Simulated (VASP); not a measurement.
# YHg2 (P6/mmm) in VASP: notebook

YHg2 is run at these levels: PBEsol; tasks: electric field gradients.

Everything below comes from runs of VASP 6.6.1. Logs are shortened: lines on timing, memory, paths and dates and some standing lists are left out, and cuts for length are marked.

**1. The cell of the first run**

It takes space group P6/mmm (No. 191, hexagonal). The conventional cell has a = 4.676 Å, b = 4.676 Å, c = 3.536 Å, α = 90.00°, β = 90.00°, γ = 120.00°. Within 4.2 Å of Y (site symmetry 6/mmm) lie 12 Hg at 3.23 Å and 2 Y at 3.54 Å. Hg (site symmetry -6m2) has 5 Hg at 2.70 to 3.54 Å and 6 Y at 3.23 Å within 3.6 Å.

**2. Electric field gradients, PBEsol (equal xx and yy strain of -2 %)**

INCAR reads:

```
SYSTEM = YHg2
  PREC = Accurate
  ENCUT = 410
  EDIFF = 1E-8
  ISMEAR = -1
  SIGMA = 0.03
  LREAL = .FALSE.
  LASPH = .TRUE.
  NELM = 120
  ALGO = Normal
  ISIF = 2
  LWAVE = .FALSE.
  LCHARG = .FALSE.
  GGA = PS
  LEFG = .TRUE.
  NBANDS = 32
  GGA_COMPAT = .FALSE.
```

KPOINTS reads:

```
regular mesh
0
G
  10 10 12
  0 0 0
```

POSCAR reads:

```
YHg2
1.0
    4.6755811876      0.0000000000      0.0000000000
   -2.3377905938      4.0491720859      0.0000000000
    0.0000000000      0.0000000000      3.5360000000
Y Hg
1 2
Direct
    0.0000000000      0.0000000000      0.0000000000
    0.3333333333      0.6666666667      0.5000000000
    0.6666666667      0.3333333333      0.5000000000
```

Potentials or basis: VASP PAW PBE potentials, release 64 (Y_sv, Hg_sv_GW).

Started as:

```console
> cat potpaw_PBE.64/Y_sv/POTCAR potpaw_PBE.64/Hg_sv_GW/POTCAR > POTCAR
> mpirun -np 1 vasp_std > vasp.out
```

OUTCAR:

```text
SYSTEM = YHg2
   PREC = Accurate
   ENCUT = 410
   EDIFF = 1E-8
   ISMEAR = -1
   LREAL = .FALSE.
   LASPH = .TRUE.
   NELM = 120
   ISIF = 2
   GGA = PS

 ion  position               nearest neighbor table
   1  0.000  0.000  0.000-   2 3.23   3 3.23   2 3.23   3 3.23   2 3.23   2 3.23   3 3.23   3 3.23
                             3 3.23   3 3.23   2 3.23   2 3.23
   2  0.333  0.667  0.500-   3 2.70   3 2.70   3 2.70   1 3.23   1 3.23   1 3.23   1 3.23   1 3.23
                             1 3.23
   3  0.667  0.333  0.500-   2 2.70   2 2.70   2 2.70   1 3.23   1 3.23   1 3.23   1 3.23   1 3.23
                             1 3.23

  LATTYP: Found a hexagonal cell.
 ALAT       =     4.6755811876
 C/A-ratio  =     0.7562696183

  Lattice vectors:

 A1 = (   4.6755811876,   0.0000000000,   0.0000000000)
 A2 = (  -2.3377905938,   4.0491720859,   0.0000000000)
 A3 = (   0.0000000000,   0.0000000000,   3.5360000000)

Analysis of symmetry for initial positions (statically):
=====================================================================
 Subroutine PRICEL returns:
 Original cell was already a primitive cell.

 Routine SETGRP: Setting up the symmetry group for a
 hexagonal supercell.

 Subroutine GETGRP returns: Found 24 space group operations
 (whereof 24 operations were pure point group operations)
 out of a pool of 24 trial point group operations.

The static configuration has the point symmetry D_6h.

Analysis of symmetry for dynamics (positions and initial velocities):
=====================================================================
 Subroutine PRICEL returns:
 Original cell was already a primitive cell.

 Routine SETGRP: Setting up the symmetry group for a
 hexagonal supercell.

 Subroutine GETGRP returns: Found 24 space group operations
 (whereof 24 operations were pure point group operations)
 out of a pool of 24 trial point group operations.

The dynamic configuration has the point symmetry D_6h.

 Subroutine INISYM returns: Found 24 space group operations
 (whereof 24 operations are pure point group operations),
 and found     1 'primitive' translations

----------------------------------------------------------------------------------------

                                     Primitive cell

  volume of cell :      66.9444

  direct lattice vectors                    reciprocal lattice vectors
     4.675581188  0.000000000  0.000000000     0.213877154  0.123482033  0.000000000
    -2.337790594  4.049172086  0.000000000     0.000000000  0.246964065  0.000000000
     0.000000000  0.000000000  3.536000000     0.000000000  0.000000000  0.282805430

  length of vectors
     4.675581188  4.675581188  3.536000000     0.246964065  0.246964065  0.282805430

  position of ions in fractional coordinates (direct lattice)
     0.000000000  0.000000000  0.000000000
     0.333333333  0.666666667  0.500000000
     0.666666667  0.333333333  0.500000000

  ion indices of the primitive-cell ions
   primitive index   ion index
                 1           1
                 2           2
                 3           3

----------------------------------------------------------------------------------------

 KPOINTS: regular mesh

Automatic generation of k-mesh.
 Grid dimensions read from file:
 generate k-points for:   10   10   12

 Generating k-lattice:

  Cartesian coordinates                     Fractional coordinates (reciprocal lattice)
     0.021387715  0.012348203  0.000000000     0.100000000  0.000000000  0.000000000
     0.000000000  0.024696407  0.000000000     0.000000000  0.100000000  0.000000000
     0.000000000  0.000000000  0.023567119     0.000000000  0.000000000  0.083333333

  Length of vectors
     0.024696407  0.024696407  0.023567119

  Shift w.r.t. Gamma in fractional coordinates (k-lattice)
     0.000000000  0.000000000  0.000000000

 Subroutine IBZKPT returns following result:
 ===========================================

 Found     98 irreducible k-points:

 Following reciprocal coordinates:
            Coordinates               Weight
  0.000000  0.000000  0.000000      1.000000
  0.100000 -0.000000  0.000000      6.000000
  0.200000 -0.000000  0.000000      6.000000
  0.300000  0.000000  0.000000      6.000000
  0.400000 -0.000000  0.000000      6.000000
  0.500000 -0.000000  0.000000      3.000000
[... 16 lines left out ...]
  0.300000  0.100000  0.083333     24.000000
  0.400000  0.100000  0.083333     24.000000
 [... further k-points ...]
   k-points           NKPTS =     98   k-points in BZ     NKDIM =     98   number of bands    NBANDS=     32
   number of dos      NEDOS =    301   number of ions     NIONS =      3
   total plane-waves  NPLWV =  24576
   dimension x,y,z NGX =    32 NGY =   32 NGZ =   24
   dimension x,y,z NGXF=    64 NGYF=   64 NGZF=   48
   ions per type =               1   2
   NGX,Y,Z   is equivalent  to a cutoff of  11.38, 11.38, 11.28 a.u.
   NGXF,Y,Z  is equivalent  to a cutoff of  22.76, 22.76, 22.57 a.u.
 SYSTEM =  YHg2
   PREC   = accura    normal or accurate (medium, high low for compatibility)
   ISTART =      0    job   : 0-new  1-cont  2-samecut
   ICHARG =      2    charge: 1-file 2-atom 10-const
   ISPIN  =      1    spin polarized calculation?
   LNONCOLLINEAR =      F non collinear calculations
   LSORBIT =      F    spin-orbit coupling
   LASPH  =      T    aspherical Exc in radial PAW
   ENCUT  =  410.0 eV  30.13 Ry    5.49 a.u.   7.72  7.72  5.84*2*pi/ulx,y,z
   NELM   =    120;   NELMIN=  2; NELMDL= -5     # of ELM steps
   EDIFF  = 0.1E-07   stopping-criterion for ELM
   LREAL  =      F    real-space projection
   EDIFFG = 0.1E-06   stopping-criterion for IOM
   NSW    =      0    number of steps for IOM
   IBRION =     -1    ionic relax: 0-MD 1-quasi-New 2-CG
   NFREE  =      0    steps in history (QN), initial steepest desc. (CG)
   ISIF   =      2    stress and relaxation
   ISYM   =      2    0-nonsym 1-usesym 2-fastsym
   POTIM  = 0.5000    time-step for ionic-motion
   TEBEG  =    0.0;   TEEND  =   0.0 temperature during run
   PSTRESS=    0.0 pullay stress
   NELECT =      51.0000    total number of electrons
   NUPDOWN=      -1.0000    fix difference up-down
   EMIN   =  10.00;   EMAX   =-10.00  energy-range for DOS
   EFERMI =   0.00;   METHOD = LEGACY
   ISMEAR =    -1;   SIGMA  =   0.03  broadening in eV -4-tet -1-fermi 0-gaus
   EFERMI_NEDOS =   21; number of points for ismear=-14 and -15
   IALGO  =     38    algorithm
   IMIX   =      4    mixing-type and parameters
     AMIX     =   0.40;   BMIX     =  1.00
     AMIX_MAG =   1.60;   BMIX_MAG =  1.00
  volume/ion in A,a.u.               =      22.31       150.59
  Fermi-wavevector in a.u.,A,eV,Ry     =   1.495180  2.825481 30.416691  2.235564
  Thomas-Fermi vector in A             =   2.607358
   LORBIT       =      0    0 simple, 1 ext, 2 COOP (PROOUT), +10 PAW based schemes
   GGA     = PS    functional components
   LHFCALC =     F    Hartree Fock is set to
   AEXX    =    0.0000 exact exchange contribution
   IVDW    =     0    specifies the selected vdW correction
   LEPSILON=     F    determine dielectric tensor
   LRPA    =     F    only Hartree local field effects (RPA)
 non-spin polarized calculation
  energy-cutoff  :      410.00
  volume of cell :       66.94
 maximum number of plane-waves:      1283
 NGX is ok and might be reduce to    32
   NGX = 15   NGY = 15   NGZ = 11

 number of electron      50.9999999 magnetization

 Free energy of the ion-electron system (eV)
  ---------------------------------------------------
  ext. energy  EPLUGINS =         0.00000000
  ---------------------------------------------------
  free energy    TOTEN  =        -9.50921416 eV

  energy without entropy =       -9.50295001  energy(sigma->0) =       -9.50608208

 E-fermi :   6.5655     XC(G=0): -11.6404

 val. band max:        6.5641174409   @ k =   0.2000   0.2000   0.5000
 cond. band min:       6.5682596821   @ k =   0.4000   0.2000   0.3333
 fundamental gap:      0.0041422412
 Fermi energy:         6.5655045960

 k-point     1 :       0.0000    0.0000    0.0000
  band No.  band energies     occupation
      1    -109.2191      2.00000
      2    -109.2079      2.00000
      3     -57.5717      2.00000
      4     -57.5717      2.00000
      5     -57.4738      2.00000
      6     -57.4532      2.00000
[... 24 lines left out ...]
     31      11.7358      0.00000
     32      11.7358      0.00000

 k-point     2 :       0.1000   -0.0000    0.0000
  band No.  band energies     occupation
      1    -109.2186      2.00000
      2    -109.2078      2.00000
      3     -57.5718      2.00000
      4     -57.5688      2.00000
      5     -57.4736      2.00000
      6     -57.4546      2.00000
[... 24 lines left out ...]
     31      11.2309      0.00000
     32      11.4729      0.00000

 k-point     3 :       0.2000   -0.0000    0.0000
  band No.  band energies     occupation
      1    -109.2178      2.00000
      2    -109.2084      2.00000
      3     -57.5736      2.00000
      4     -57.5620      2.00000
      5     -57.4722      2.00000
      6     -57.4611      2.00000
[... 24 lines left out ...]
     31      10.3595      0.00000
     32      12.5541      0.00000

 k-point     4 :       0.3000    0.0000    0.0000
  band No.  band energies     occupation
      1    -109.2166      2.00000
      2    -109.2093      2.00000
      3     -57.5756      2.00000
      4     -57.5523      2.00000
      5     -57.4704      2.00000
      6     -57.4701      2.00000
[... 24 lines left out ...]
     31      10.9287      0.00000
     32      13.7204      0.00000

 k-point     5 :       0.4000   -0.0000    0.0000
  band No.  band energies     occupation
      1    -109.2157      2.00000
      2    -109.2105      2.00000
      3     -57.5773      2.00000
      4     -57.5436      2.00000
      5     -57.4800      2.00000
      6     -57.4681      2.00000
[... 584 lines left out ...]
     31      11.1027      0.00000
     32      11.4705      0.00000

 k-point    22 :       0.2000    0.1000    0.0833
  band No.  band energies     occupation
      1    -109.2171      2.00000
      2    -109.2089      2.00000
      3     -57.5755      2.00000
      4     -57.5551      2.00000
      5     -57.4713      2.00000
      6     -57.4674      2.00000
[... 24 lines left out ...]
     31      10.8198      0.00000
     32      12.3518      0.00000

 k-point    23 :       0.3000    0.1000    0.0833
  band No.  band energies     occupation
      1    -109.2160      2.00000
      2    -109.2100      2.00000
      3     -57.5774      2.00000
      4     -57.5453      2.00000
      5     -57.4779      2.00000
      6     -57.4691      2.00000
[... 24 lines left out ...]
     31      11.6711      0.00000
     32      13.3625      0.00000

 k-point    24 :       0.4000    0.1000    0.0833
  band No.  band energies     occupation
      1    -109.2150      2.00000
      2    -109.2113      2.00000
      3     -57.5789      2.00000
      4     -57.5374      2.00000
      5     -57.4865      2.00000
      6     -57.4670      2.00000
[... 24 lines left out ...]
     31      12.0620      0.00000
     32      14.4484      0.00000

 [... further k-points ...]

------------------------ aborting loop because EDIFF is reached ----------------------------------------

  FORCE on cell =-STRESS in cart. coord.  units (eV):
  Direction    XX          YY          ZZ          XY          YZ          ZX
  --------------------------------------------------------------------------------------
  -------------------------------------------------------------------------------------
  Total        2.1235709      2.1235709     -0.7817013      0.0000000     -0.0000000      0.0000000
  in kB       50.8233459     50.8233459    -18.7084288      0.0000000     -0.0000000      0.0000000
  external PRESSURE =      27.6460877 kB  Pullay stress =       0.0000000 kB

 VOLUME and BASIS-vectors are now :
 -----------------------------------------------------------------------------
  energy-cutoff  :      410.00
  volume of cell :       66.94
      direct lattice vectors                 reciprocal lattice vectors
     4.675581188  0.000000000  0.000000000     0.213877154  0.123482033  0.000000000
    -2.337790594  4.049172086  0.000000000     0.000000000  0.246964065  0.000000000
     0.000000000  0.000000000  3.536000000     0.000000000  0.000000000  0.282805430

 POSITION                                       TOTAL-FORCE (eV/Angst)
 -----------------------------------------------------------------------------------
      0.00000      0.00000      0.00000         0.000000      0.000000      0.000000
     -0.00000      2.69945      1.76800        -0.000000     -0.000000      0.000000
      2.33779      1.34972      1.76800         0.000000      0.000000     -0.000000
 -----------------------------------------------------------------------------------
    total drift:                               -0.000000      0.000000      0.000000

  FREE ENERGIE OF THE ION-ELECTRON SYSTEM (eV)
  ---------------------------------------------------
  free  energy   TOTEN  =        -9.5092141581 eV

  energy  without entropy=       -9.5029500118  energy(sigma->0) =       -9.50608208

 Electric field gradients (V/A^2)
---------------------------------------------------------------------
 ion       V_xx      V_yy      V_zz      V_xy      V_xz      V_yz
---------------------------------------------------------------------
   1       6.044     6.044   -12.088     0.000    -0.000    -0.000
   2    -184.561  -184.559   369.121     0.002     0.000    -0.000
   3    -184.561  -184.559   369.121     0.002     0.000    -0.000
---------------------------------------------------------------------

 Electric field gradients after diagonalization (V/A^2)
 (convention: |V_zz| > |V_xx| > |V_yy|)
----------------------------------------------------------------------
 ion       V_xx      V_yy      V_zz     asymmetry (V_yy - V_xx)/ V_zz
----------------------------------------------------------------------
   1       6.045     6.044   -12.088       0.000
   2    -184.562  -184.558   369.121       0.000
   3    -184.562  -184.558   369.121       0.000
----------------------------------------------------------------------

           NMR quadrupolar parameters

 Cq : quadrupolar parameter    Cq=e*Q*V_zz/h
 eta: asymmetry parameters     (V_yy - V_xx)/ V_zz
 Q  : nuclear electric quadrupole moment in mb (millibarn)
----------------------------------------------------------------------
 ion       Cq(MHz)       eta       Q (mb)
----------------------------------------------------------------------
   1      -0.029       0.000       1.000
   2       0.893       0.000       1.000
   3       0.893       0.000       1.000
----------------------------------------------------------------------
```

Wall time 2.1 min (1 thread of Intel Xeon Platinum 8488C (Sapphire Rapids), shared host); peak memory 0.29 GiB.

Results:

* Free energy: -9.5092 eV
* Pressure: 2.8 GPa
* Band gap on the k mesh: zero (an odd number of electrons rules out a gap without spin polarisation)
* Largest electric field gradient by atom: Y -12.1; Hg +369.1 V/Å²

Levels at points of the mesh, in eV from the Fermi level:
| k point | band 21 | band 22 | band 23 | band 24 | band 25 | band 26 | band 27 | band 28 | band 29 | band 30 |
| --- | --- | --- | --- | --- | --- | --- | --- | --- | --- | --- |
| (0.00, 0.00, 0.00) | -7.27 | -6.87 | -6.87 | -0.82 | -0.82 | -0.04 | 1.07 | 3.29 | 3.29 | 4.28 |
| (0.50, 0.00, 0.00) | -6.66 | -6.55 | -5.98 | -5.31 | -0.52 | -0.23 | 1.88 | 2.03 | 2.25 | 3.42 |
| (0.00, 0.00, 0.50) | -6.97 | -6.37 | -5.47 | -3.80 | 1.28 | 1.28 | 2.39 | 2.39 | 3.38 | 3.38 |
| (0.50, 0.00, 0.50) | -6.47 | -6.29 | -4.77 | -3.34 | -1.51 | -0.94 | -0.82 | 2.91 | 3.15 | 4.15 |

Electric field gradients, principal values (V/Å²):
| atom | least | middle | greatest (by size) |
| --- | --- | --- | --- |
| 1 Y | 6.044 | 6.045 | -12.088 |
| 2 Hg | -184.558 | -184.562 | 369.121 |
| 3 Hg | -184.558 | -184.562 | 369.121 |

Caveat: the cell differs from its parent crystal (equal xx and yy strain of -2 %); the stress differs along the axes, from -2 to 5 GPa; without QUAD_EFG the Cq values of the log hold for a quadrupole moment of 1 mb, not for the nuclei; the PAW data sets were made with another functional, which shifts forces and pressure a little; spin-orbit coupling is left out, which moves the levels of the heavy elements.

[end of part 1 of 2]
